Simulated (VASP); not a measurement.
# RbBiO3 (Pm-3m) in VASP: notebook

The runs below take RbBiO3 through single point, relaxation of cell and atoms, with PBEsol, PBEsol+D3(BJ), BLYP+D3(BJ).

All numbers are computed with VASP 6.6.1; they aren't measurements. Logs are shortened: lines on timing, memory, paths and dates and some standing lists are left out, and cuts for length are marked.

## 1. The cell of the first run

Symmetry: Pm-3m, No. 221, cubic system. The conventional cell has a = 4.260 Å, b = 4.260 Å, c = 4.260 Å, α = 90.00°, β = 90.00°, γ = 90.00°. Rb (site symmetry m-3m) has 12 O at 3.01 Å and 8 Bi at 3.69 Å within 4.0 Å. Within 2.8 Å of Bi (site symmetry m-3m) lie 6 O at 2.13 Å. O (site symmetry 4/mmm) has 2 Bi at 2.13 Å within 2.8 Å.

## 2. Single point, PBEsol

The input, INCAR:

```
SYSTEM = RbBiO3
PREC     = Accurate       ! precision mode
ENCUT    = 600            ! plane-wave cutoff, eV
EDIFF    = 1E-6           ! SCF threshold, eV
ISMEAR   = -1             ! smearing method
SIGMA    = 0.05           ! smearing width, eV
LREAL    = .False.        ! projectors in reciprocal space
LASPH    = .True.         ! aspherical terms in the spheres
NELM     = 120            ! most SCF steps
ALGO     = Normal         ! electronic algorithm
ISIF     = 2              ! what is computed and relaxed
LWAVE    = .False.        ! write WAVECAR
LCHARG   = .True.         ! write CHGCAR
GGA      = PS             ! functional
LELF     = .True.         ! ELF
LVHAR    = .True.       
NBANDS   = 29             ! bands
GGA_COMPAT= .False.
```

The input, KPOINTS:

```
regular mesh
0
Gamma
  5 5 5
  0 0 0
```

The input, POSCAR:

```
RbBiO3
1.0
    4.2598220000      0.0000000000      0.0000000000
    0.0000000000      4.2598220000      0.0000000000
    0.0000000000      0.0000000000      4.2598220000
Rb Bi O
1 1 3
Direct
    0.0000000000      0.0000000000      0.0000000000
    0.5000000000      0.5000000000      0.5000000000
    0.5000000000      0.5000000000      0.0000000000
    0.5000000000      0.0000000000      0.5000000000
    0.0000000000      0.5000000000      0.5000000000
```

Potentials or basis: VASP PAW PBE potentials, release 64 (Rb_sv, Bi_d, O).

Run with:

```
> cat potpaw_PBE.64/Rb_sv/POTCAR potpaw_PBE.64/Bi_d/POTCAR potpaw_PBE.64/O/POTCAR > POTCAR
> mpirun -np 1 vasp_std > vasp.out
```

OUTCAR:

```text
SYSTEM = RbBiO3
   PREC = Accurate
   ENCUT = 600
   EDIFF = 1E-6
   ISMEAR = -1
   LREAL = .False.
   LASPH = .True.
   NELM = 120
   ISIF = 2
   GGA = PS

 ion  position               nearest neighbor table
   1  0.000  0.000  0.000-   3 3.01   4 3.01   5 3.01   4 3.01   5 3.01   3 3.01   5 3.01   5 3.01
                             3 3.01   4 3.01   4 3.01   3 3.01   2 3.69   2 3.69   2 3.69   2 3.69
   2  0.500  0.500  0.500-   3 2.13   4 2.13   5 2.13   3 2.13   4 2.13   5 2.13   1 3.69   1 3.69
                             1 3.69   1 3.69   1 3.69   1 3.69   1 3.69   1 3.69
   3  0.500  0.500  0.000-   2 2.13   2 2.13   1 3.01   1 3.01   1 3.01   1 3.01
   4  0.500  0.000  0.500-   2 2.13   2 2.13   1 3.01   1 3.01   1 3.01   1 3.01
   5  0.000  0.500  0.500-   2 2.13   2 2.13   1 3.01   1 3.01   1 3.01   1 3.01

  LATTYP: Found a simple cubic cell.
 ALAT       =     4.2598220000

  Lattice vectors:

 A1 = (   4.2598220000,   0.0000000000,   0.0000000000)
 A2 = (   0.0000000000,   4.2598220000,   0.0000000000)
 A3 = (   0.0000000000,   0.0000000000,   4.2598220000)

Analysis of symmetry for initial positions (statically):
=====================================================================
 Subroutine PRICEL returns:
 Original cell was already a primitive cell.

 Routine SETGRP: Setting up the symmetry group for a
 simple cubic supercell.

 Subroutine GETGRP returns: Found 48 space group operations
 (whereof 48 operations were pure point group operations)
 out of a pool of 48 trial point group operations.

The static configuration has the point symmetry O_h .

Analysis of symmetry for dynamics (positions and initial velocities):
=====================================================================
 Subroutine PRICEL returns:
 Original cell was already a primitive cell.

 Routine SETGRP: Setting up the symmetry group for a
 simple cubic supercell.

 Subroutine GETGRP returns: Found 48 space group operations
 (whereof 48 operations were pure point group operations)
 out of a pool of 48 trial point group operations.

The dynamic configuration has the point symmetry O_h .

 Subroutine INISYM returns: Found 48 space group operations
 (whereof 48 operations are pure point group operations),
 and found     1 'primitive' translations

----------------------------------------------------------------------------------------

                                     Primitive cell

  volume of cell :      77.2991

  direct lattice vectors                    reciprocal lattice vectors
     4.259822000  0.000000000  0.000000000     0.234751593  0.000000000  0.000000000
     0.000000000  4.259822000  0.000000000     0.000000000  0.234751593  0.000000000
     0.000000000  0.000000000  4.259822000     0.000000000  0.000000000  0.234751593

  length of vectors
     4.259822000  4.259822000  4.259822000     0.234751593  0.234751593  0.234751593

  position of ions in fractional coordinates (direct lattice)
     0.000000000  0.000000000  0.000000000
     0.500000000  0.500000000  0.500000000
     0.500000000  0.500000000  0.000000000
     0.500000000  0.000000000  0.500000000
     0.000000000  0.500000000  0.500000000

  ion indices of the primitive-cell ions
   primitive index   ion index
                 1           1
                 2           2
                 3           3
                 4           4
                 5           5

----------------------------------------------------------------------------------------

 KPOINTS: regular mesh

Automatic generation of k-mesh.
 Grid dimensions read from file:
 generate k-points for:    5    5    5

 Generating k-lattice:

  Cartesian coordinates                     Fractional coordinates (reciprocal lattice)
     0.046950319  0.000000000  0.000000000     0.200000000  0.000000000  0.000000000
     0.000000000  0.046950319  0.000000000     0.000000000  0.200000000  0.000000000
     0.000000000  0.000000000  0.046950319     0.000000000  0.000000000  0.200000000

  Length of vectors
     0.046950319  0.046950319  0.046950319

  Shift w.r.t. Gamma in fractional coordinates (k-lattice)
     0.000000000  0.000000000  0.000000000

 Subroutine IBZKPT returns following result:
 ===========================================

 Found     10 irreducible k-points:

 Following reciprocal coordinates:
            Coordinates               Weight
  0.000000  0.000000  0.000000      1.000000
  0.200000  0.000000  0.000000      6.000000
  0.400000  0.000000  0.000000      6.000000
  0.200000  0.200000  0.000000     12.000000
  0.400000  0.200000  0.000000     24.000000
  0.400000  0.400000  0.000000     12.000000
  0.200000  0.200000  0.200000      8.000000
  0.400000  0.200000  0.200000     24.000000
  0.400000  0.400000  0.200000     24.000000
  0.400000  0.400000  0.400000      8.000000
   k-points           NKPTS =     10   k-points in BZ     NKDIM =     10   number of bands    NBANDS=     29
   number of dos      NEDOS =    301   number of ions     NIONS =      5
   total plane-waves  NPLWV =  46656
   dimension x,y,z NGX =    36 NGY =   36 NGZ =   36
   dimension x,y,z NGXF=    72 NGYF=   72 NGZF=   72
   ions per type =               1   1   3
   NGX,Y,Z   is equivalent  to a cutoff of  14.05, 14.05, 14.05 a.u.
   NGXF,Y,Z  is equivalent  to a cutoff of  28.10, 28.10, 28.10 a.u.
 SYSTEM =  RbBiO3
   PREC   = accura    normal or accurate (medium, high low for compatibility)
   ISTART =      0    job   : 0-new  1-cont  2-samecut
   ICHARG =      2    charge: 1-file 2-atom 10-const
   ISPIN  =      1    spin polarized calculation?
   LNONCOLLINEAR =      F non collinear calculations
   LSORBIT =      F    spin-orbit coupling
   LASPH  =      T    aspherical Exc in radial PAW
   ENCUT  =  600.0 eV  44.10 Ry    6.64 a.u.   8.51  8.51  8.51*2*pi/ulx,y,z
   NELM   =    120;   NELMIN=  2; NELMDL= -5     # of ELM steps
   EDIFF  = 0.1E-05   stopping-criterion for ELM
   LREAL  =      F    real-space projection
   EDIFFG = 0.1E-04   stopping-criterion for IOM
   NSW    =      0    number of steps for IOM
   IBRION =     -1    ionic relax: 0-MD 1-quasi-New 2-CG
   NFREE  =      0    steps in history (QN), initial steepest desc. (CG)
   ISIF   =      2    stress and relaxation
   ISYM   =      2    0-nonsym 1-usesym 2-fastsym
   POTIM  = 0.5000    time-step for ionic-motion
   TEBEG  =    0.0;   TEEND  =   0.0 temperature during run
   PSTRESS=    0.0 pullay stress
   NELECT =      42.0000    total number of electrons
   NUPDOWN=      -1.0000    fix difference up-down
   EMIN   =  10.00;   EMAX   =-10.00  energy-range for DOS
   EFERMI =   0.00;   METHOD = LEGACY
   ISMEAR =    -1;   SIGMA  =   0.05  broadening in eV -4-tet -1-fermi 0-gaus
   EFERMI_NEDOS =   21; number of points for ismear=-14 and -15
   IALGO  =     38    algorithm
   IMIX   =      4    mixing-type and parameters
     AMIX     =   0.40;   BMIX     =  1.00
     AMIX_MAG =   1.60;   BMIX_MAG =  1.00
  volume/ion in A,a.u.               =      15.46       104.33
  Fermi-wavevector in a.u.,A,eV,Ry     =   1.335877  2.524442 24.280513  1.784567
  Thomas-Fermi vector in A             =   2.464547
   LORBIT       =      0    0 simple, 1 ext, 2 COOP (PROOUT), +10 PAW based schemes
   GGA     = PS    functional components
   LHFCALC =     F    Hartree Fock is set to
   AEXX    =    0.0000 exact exchange contribution
   IVDW    =     0    specifies the selected vdW correction
   LEPSILON=     F    determine dielectric tensor
   LRPA    =     F    only Hartree local field effects (RPA)
 non-spin polarized calculation
  energy-cutoff  :      600.00
  volume of cell :       77.30
 maximum number of plane-waves:      2596
 NGX is ok and might be reduce to    36
   NGX = 17   NGY = 17   NGZ = 17

 number of electron      42.0000027 magnetization

 Free energy of the ion-electron system (eV)
  ---------------------------------------------------
  ext. energy  EPLUGINS =         0.00000000
  ---------------------------------------------------
  free energy    TOTEN  =       -26.47643424 eV

  energy without entropy =      -26.44467488  energy(sigma->0) =      -26.46055456

 E-fermi :   2.5557     XC(G=0): -10.5630

 val. band max:        2.5159679304   @ k =   0.4000   0.4000   0.2000
 cond. band min:       2.5619273961   @ k =   0.4000   0.4000   0.4000
 fundamental gap:      0.0459594656
 Fermi energy:         2.5556563341

 k-point     1 :       0.0000    0.0000    0.0000
  band No.  band energies     occupation
      1     -21.0120      2.00000
      2     -19.6587      2.00000
      3     -19.6587      2.00000
      4     -19.0498      2.00000
      5     -19.0498      2.00000
      6     -19.0498      2.00000
[... 21 lines left out ...]
     28      12.3760      0.00000
     29      13.5983      0.00000

 k-point     2 :       0.2000    0.0000    0.0000
  band No.  band energies     occupation
      1     -20.9996      2.00000
      2     -19.6583      2.00000
      3     -19.5842      2.00000
      4     -19.0542      2.00000
      5     -19.0542      2.00000
      6     -19.0496      2.00000
[... 21 lines left out ...]
     28      12.5519      0.00000
     29      13.0282      0.00000

 k-point     3 :       0.4000    0.0000    0.0000
  band No.  band energies     occupation
      1     -20.9792      2.00000
      2     -19.6575      2.00000
      3     -19.4597      2.00000
      4     -19.0614      2.00000
      5     -19.0614      2.00000
      6     -19.0494      2.00000
[... 21 lines left out ...]
     28      12.7381      0.00000
     29      12.9255      0.00000

 k-point     4 :       0.2000    0.2000    0.0000
  band No.  band energies     occupation
      1     -20.9890      2.00000
      2     -19.6219      2.00000
      3     -19.5431      2.00000
      4     -19.0580      2.00000
      5     -19.0541      2.00000
      6     -19.0540      2.00000
[... 149 lines left out ...]
     28      12.9645      0.00000
     29      13.5330      0.00000

 k-point     9 :       0.4000    0.4000    0.2000
  band No.  band energies     occupation
      1     -20.9526      2.00000
      2     -19.4783      2.00000
      3     -19.3301      2.00000
      4     -19.0704      2.00000
      5     -19.0655      2.00000
      6     -19.0649      2.00000
[... 21 lines left out ...]
     28      13.8118      0.00000
     29      13.8792      0.00000

 k-point    10 :       0.4000    0.4000    0.4000
  band No.  band energies     occupation
      1     -20.9410      2.00000
      2     -19.3298      2.00000
      3     -19.3298      2.00000
      4     -19.0732      2.00000
      5     -19.0732      2.00000
      6     -19.0717      2.00000
[... 21 lines left out ...]
     28      14.1656      0.00000
     29      14.3809      0.00000

------------------------ aborting loop because EDIFF is reached ----------------------------------------

  FORCE on cell =-STRESS in cart. coord.  units (eV):
  Direction    XX          YY          ZZ          XY          YZ          ZX
  --------------------------------------------------------------------------------------
  -------------------------------------------------------------------------------------
  Total        0.1710118      0.1710118      0.1710118     -0.0000000     -0.0000000      0.0000000
  in kB        3.5445594      3.5445594      3.5445594     -0.0000000     -0.0000000      0.0000000
  external PRESSURE =       3.5445594 kB  Pullay stress =       0.0000000 kB

 VOLUME and BASIS-vectors are now :
 -----------------------------------------------------------------------------
  energy-cutoff  :      600.00
  volume of cell :       77.30
      direct lattice vectors                 reciprocal lattice vectors
     4.259822000  0.000000000  0.000000000     0.234751593  0.000000000  0.000000000
     0.000000000  4.259822000  0.000000000     0.000000000  0.234751593  0.000000000
     0.000000000  0.000000000  4.259822000     0.000000000  0.000000000  0.234751593

 POSITION                                       TOTAL-FORCE (eV/Angst)
 -----------------------------------------------------------------------------------
      0.00000      0.00000      0.00000         0.000000      0.000000      0.000000
      2.12991      2.12991      2.12991         0.000000      0.000000      0.000000
      2.12991      2.12991      0.00000         0.000000      0.000000      0.000000
      2.12991      0.00000      2.12991         0.000000      0.000000      0.000000
      0.00000      2.12991      2.12991         0.000000      0.000000      0.000000
 -----------------------------------------------------------------------------------
    total drift:                                0.000000      0.000000      0.000000

  FREE ENERGIE OF THE ION-ELECTRON SYSTEM (eV)
  ---------------------------------------------------
  free  energy   TOTEN  =       -26.4764342367 eV

  energy  without entropy=      -26.4446748792  energy(sigma->0) =      -26.46055456
```

It took 50 s on 1 thread of Intel Xeon (Emerald Rapids), shared host; peak memory 0.21 GiB.

Results:

| Property | Result |
| --- | --- |
| Free energy | -26.4764 eV |
| Pressure | 0.4 GPa |
| Band gap on the k mesh | zero (bands 21 and 22 overlap by 0.63 eV) |

Caveat: the PAW data sets were made with another functional, which shifts forces and pressure a little; spin-orbit coupling is left out, which moves the levels of the heavy elements.

## 3. Single point, PBEsol+D3(BJ)

This run uses another cell than the first one, of 15.01 Å³/atom.

The input, INCAR:

```
SYSTEM = RbBiO3
PREC = Accurate
ENCUT = 600
EDIFF = 1E-6
ISMEAR = -1
SIGMA = 0.05
LREAL = .False.
LASPH = .True.
NELM = 120
ALGO = Normal
ISIF = 2
LWAVE = .False.
LCHARG = .True.
GGA = PS
IVDW = 12
LELF = .True.
LVHAR = .True.
NBANDS = 29
GGA_COMPAT = .False.
```

The input, KPOINTS:

```
Automatic mesh
0
Gamma
  5 5 5
  0 0 0
```

POSCAR, as its differences from that of step 2:

```diff
@@ -2,5 +2,5 @@
 1.0
-    4.2598220000      0.0000000000      0.0000000000
-    0.0000000000      4.2598220000      0.0000000000
-    0.0000000000      0.0000000000      4.2598220000
+    4.2185396338      0.0000000000      0.0000000000
+    0.0000000000      4.2185396338      0.0000000000
+    0.0000000000      0.0000000000      4.2185396338
 Rb Bi O
```

Potentials or basis: VASP PAW PBE potentials, release 64 (Rb_sv, Bi_d, O).

Run with:

```
> cat potpaw_PBE.64/Rb_sv/POTCAR potpaw_PBE.64/Bi_d/POTCAR potpaw_PBE.64/O/POTCAR > POTCAR
> mpirun -np 1 vasp_std > vasp.out
```

OUTCAR:

```text
SYSTEM = RbBiO3
   PREC = Accurate
   ENCUT = 600
   EDIFF = 1E-6
   ISMEAR = -1
   LREAL = .False.
   LASPH = .True.
   NELM = 120
   ISIF = 2
   GGA = PS
   IVDW = 12
 IVDW          = 12

 ion  position               nearest neighbor table
   1  0.000  0.000  0.000-   3 2.98   4 2.98   5 2.98   4 2.98   5 2.98   3 2.98   5 2.98   5 2.98
                             3 2.98   4 2.98   4 2.98   3 2.98   2 3.65   2 3.65   2 3.65   2 3.65
   2  0.500  0.500  0.500-   3 2.11   4 2.11   5 2.11   3 2.11   4 2.11   5 2.11   1 3.65   1 3.65
[... 515 lines left out ...]
  -------------------------------------------------------------------------------------
  Total       0.19025     0.19025     0.19025    -0.00000    -0.00000     0.00000
  in kB       4.06016     4.06016     4.06016    -0.00000    -0.00000     0.00000
  external pressure =        4.06 kB  Pullay stress =        0.00 kB

 VOLUME and BASIS-vectors are now :
 -----------------------------------------------------------------------------
  energy-cutoff  :      600.00
  volume of cell :       75.07
      direct lattice vectors                 reciprocal lattice vectors
     4.218539634  0.000000000  0.000000000     0.237048857  0.000000000  0.000000000
     0.000000000  4.218539634  0.000000000     0.000000000  0.237048857  0.000000000
     0.000000000  0.000000000  4.218539634     0.000000000  0.000000000  0.237048857

 POSITION                                       TOTAL-FORCE (eV/Angst)
 -----------------------------------------------------------------------------------
      0.00000      0.00000      0.00000         0.000000      0.000000      0.000000
      2.10927      2.10927      2.10927         0.000000      0.000000      0.000000
      2.10927      2.10927      0.00000         0.000000      0.000000      0.000000
      2.10927      0.00000      2.10927         0.000000      0.000000      0.000000
      0.00000      2.10927      2.10927         0.000000      0.000000      0.000000
 -----------------------------------------------------------------------------------
    total drift:                                0.000000      0.000000      0.000000

  FREE ENERGIE OF THE ION-ELECTRON SYSTEM (eV)
  ---------------------------------------------------
  free  energy   TOTEN  =       -27.5990801764 eV

  energy  without entropy=      -27.5692027530  energy(sigma->0) =      -27.58414146
```

Wall time 42 s (1 thread of Intel Xeon 8481C, shared host); peak memory 0.22 GiB.

What came out:

```
Free energy                : -27.5991 eV
Pressure                   : 0.4 GPa
Band gap on the k mesh     : zero (bands 21 and 22 overlap by 0.64 eV)
Dispersion energy per atom : -0.230 eV
```

Caveat: the PAW data sets were made with another functional, which shifts forces and pressure a little; spin-orbit coupling is left out, which moves the levels of the heavy elements.

## 4. Single point, BLYP+D3(BJ)

This run uses another cell than the first one, of 16.09 Å³/atom.

The input, INCAR:

```
SYSTEM = RbBiO3
AGGAC = 1.0
AGGAX = 1.0
ALDAC = 0.0
ALDAX = 1.0
ALGO = Normal
EDIFF = 1E-6
ENCUT = 600
GGA = B5
GGA_COMPAT = .FALSE.
ISIF = 2
ISMEAR = -1
IVDW = 12
LASPH = .TRUE.
LCHARG = .FALSE.
LREAL = .FALSE.
LWAVE = .FALSE.
NBANDS = 29
NELM = 120
PREC = Accurate
SIGMA = 0.05
VDW_A1 = 0.4298
VDW_A2 = 4.2359
VDW_S6 = 1.0
VDW_S8 = 2.6996
```

The input, KPOINTS:

```
k-points
0
G
  5 5 5
  0 0 0
```

POSCAR, as its differences from that of step 3:

```diff
@@ -2,5 +2,5 @@
 1.0
-    4.2185396338      0.0000000000      0.0000000000
-    0.0000000000      4.2185396338      0.0000000000
-    0.0000000000      0.0000000000      4.2185396338
+    4.3172893425      0.0000000000      0.0000000000
+    0.0000000000      4.3172893425      0.0000000000
+    0.0000000000      0.0000000000      4.3172893425
 Rb Bi O
```

Run with:

```
> cat potpaw_PBE.64/Rb_sv/POTCAR potpaw_PBE.64/Bi_d/POTCAR potpaw_PBE.64/O/POTCAR > POTCAR
> mpirun -np 1 vasp_std > vasp.out
```

Run time: 80 s. Hardware: 1 thread of Intel Xeon (Emerald Rapids), shared host; peak memory 0.22 GiB.

It converged, with:

```
Free energy                : -25.8176 eV
Pressure                   : 0.4 GPa
Band gap on the k mesh     : zero (bands 21 and 22 overlap by 0.58 eV)
Dispersion energy per atom : -0.503 eV
```

Levels at points of the mesh, in eV from the Fermi level:
| k point | band 18 | band 19 | band 20 | band 21 | band 22 | band 23 | band 24 | band 25 |
| --- | --- | --- | --- | --- | --- | --- | --- | --- |
| (0.00, 0.00, 0.00) | -0.69 | -0.69 | -0.57 | -0.57 | -0.57 | 7.26 | 7.98 | 7.98 |

Caveat: the PAW data sets were made with another functional, which shifts forces and pressure a little; spin-orbit coupling is left out, which moves the levels of the heavy elements.

(Part 1 of 2 ends here.)

The gap in the log of VASP goes by the Fermi energy; the results here count the filled bands.